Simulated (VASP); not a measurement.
# Settings for Sc: band structure

Sc, Fm-3m (no. 225), 1 atom in the cell. PBE; PAW potentials Sc_sv (PBE set). VASP 6.6.1.

Wanted: band energies at the path's corners within 0.006 eV.

What the run is for: bands; Accuracy asked: tight; Route: KPOINTS_OPT.

Band energies at the path's corners: counted from the Fermi level of the mesh, whose own shifts they hold.

POSCAR:
```
Sc
1.0
    0.0000000000      2.2600000000      2.2600000000
    2.2600000000      0.0000000000      2.2600000000
    2.2600000000      2.2600000000      0.0000000000
Sc
1
Direct
    0.0000000000      0.0000000000      0.0000000000
```

The series start from Plane-wave cutoff (eV): 260; Smearing width (eV): 0.1; k-point mesh: 11 × 11 × 11; Electronic threshold (eV): 1e-6; Aspherical gradient terms in the spheres (LASPH): yes; Highest l that the mixer handles (LMAXMIX): 4. Each series keeps the choices made before it, and each single choice may use up half of a tolerance.

## Plane-wave cutoff (eV)

| Plane-wave cutoff (eV) | Band energies at the path's corners, largest deviation (eV) | Time (s) |
|---|---|---|
| 180 | 0.1794 | 2.9 |
| 220 | 0.0164 | 3.9 |
| 260 | 0.0049 | 7.5 |
| 290 | 0.0032 | 8.9 |
| 360 | 0.0009 | 9.7 |
| 450 | 0.0002 | 11 |
| 500 (reference) | 0.0000 | 10 |

Chosen: 360, the loosest value from which every tighter one stays within half of the tolerance.

## Smearing width (eV)

| Smearing width (eV) | Band energies at the path's corners, largest deviation (eV) | Time (s) |
|---|---|---|
| 0.4 | 0.0120 | 9.7 |
| 0.3 | 0.0090 | 10 |
| 0.2 | 0.0080 | 10 |
| 0.15 | 0.0058 | 9.9 |
| 0.1 | 0.0037 | 9.7 |
| 0.05 (reference) | 0.0000 | 9.6 |

Chosen: 0.05; the next looser run is off by more than half of the tolerance, so convergence isn't shown beyond this value.

These runs use the 11 × 11 × 11 mesh.

## k-point mesh

| k-point mesh | Band energies at the path's corners, largest deviation (eV) | Time (s) |
|---|---|---|
| 5 × 5 × 5 | 0.0304 | 6.6 |
| 6 × 6 × 6 | 0.0255 | 6.9 |
| 7 × 7 × 7 | 0.0228 | 7.4 |
| 9 × 9 × 9 | 0.0704 | 8.4 |
| 11 × 11 × 11 | 0.0109 | 9.6 |
| 14 × 14 × 14 | 0.0126 | 13 |
| 17 × 17 × 17 | 0.0142 | 16 |
| 20 × 20 × 20 | 0.0100 | 26 |
| 23 × 23 × 23 (reference) | 0.0000 | 33 |

Chosen: 23 × 23 × 23; the next looser run is off by more than half of the tolerance, so convergence isn't shown beyond this value.

## Electronic threshold (eV)

| Electronic threshold (eV) | Band energies at the path's corners, largest deviation (eV) | Time (s) |
|---|---|---|
| 0.001 | 0.0046 | 25 |
| 0.0001 | 0.0017 | 26 |
| 1e-5 | 0.0012 | 27 |
| 1e-6 | 0.0001 | 33 |
| 1e-7 (reference) | 0.0000 | 35 |

Chosen: 0.0001.

## Aspherical gradient terms in the spheres (LASPH)

| Aspherical gradient terms in the spheres (LASPH) | Band energies at the path's corners, largest deviation (eV) | Time (s) |
|---|---|---|
| yes | 0.0000 | 26 |
| no | 0.0007 | 30 |

Chosen: yes; no other choice that stays within half of the tolerance saves 30 % of the time.

## Highest l that the mixer handles (LMAXMIX)

| Highest l that the mixer handles (LMAXMIX) | Band energies at the path's corners, largest deviation (eV) | Time (s) |
|---|---|---|
| 4 | 0.0000 | 26 |
| 2 | 0.0001 | 27 |
| 6 | 0.0000 | 27 |

Chosen: 4.

## All choices together

| Input | Band energies at the path's corners, largest deviation (eV) | Time (s) |
|---|---|---|
| the program's defaults (naive) | 0.0221 | 1.6 |
| chosen settings | 0.0019 | 26 |
| reference settings throughout | 0.0000 | 41 |

The chosen settings stay within the tolerance of the reference run, but the reference itself isn't shown to be converged in: Smearing width (eV), k-point mesh.

## The input

INCAR:
```
GGA = PE ; ISMEAR = 2
SIGMA = 0.05 ; LWAVE = False
LCHARG = False ; NBANDS = 16
PREC = Accurate ; LASPH = True
LREAL = False ; ALGO = Normal
EDIFF = 1E-4 ; NELM = 120
GGA_COMPAT = False ; ENCUT = 360
LMAXMIX = 4
```

KPOINTS:
```
Automatic mesh
0
Gamma
  23 23 23
  0 0 0
```

KPOINTS_OPT:
```
path GXWKGLUWLK,UX
12
line-mode
reciprocal
 0.0000000000  0.0000000000  0.0000000000  G
 0.5000000000  0.0000000000  0.5000000000  X

 0.5000000000  0.0000000000  0.5000000000  X
 0.5000000000  0.2500000000  0.7500000000  W

 0.5000000000  0.2500000000  0.7500000000  W
 0.3750000000  0.3750000000  0.7500000000  K

 0.3750000000  0.3750000000  0.7500000000  K
 0.0000000000  0.0000000000  0.0000000000  G

 0.0000000000  0.0000000000  0.0000000000  G
 0.5000000000  0.5000000000  0.5000000000  L

 0.5000000000  0.5000000000  0.5000000000  L
 0.6250000000  0.2500000000  0.6250000000  U

 0.6250000000  0.2500000000  0.6250000000  U
 0.5000000000  0.2500000000  0.7500000000  W

 0.5000000000  0.2500000000  0.7500000000  W
 0.5000000000  0.5000000000  0.5000000000  L

 0.5000000000  0.5000000000  0.5000000000  L
 0.3750000000  0.3750000000  0.7500000000  K

 0.6250000000  0.2500000000  0.6250000000  U
 0.5000000000  0.0000000000  0.5000000000  X
```

Commands:
```
cat potpaw_PBE.64/Sc_sv/POTCAR > POTCAR
mpirun -np 1 vasp_std > vasp.out
```

The chosen input took VASP 6.6.1 26 s on 1 core (Intel Xeon 6975P-C (Granite Rapids)), a shared host.

## An input that fails: fixed density asked without a density file (and a path of k points in place of the mesh)

VASP's message: ERROR: charge density could not be read from file CHGCAR for ICHARG>10.

Changes against the starting input:
```
- NELM = 120
+ NELM = 89
+ ICHARG = 11
```
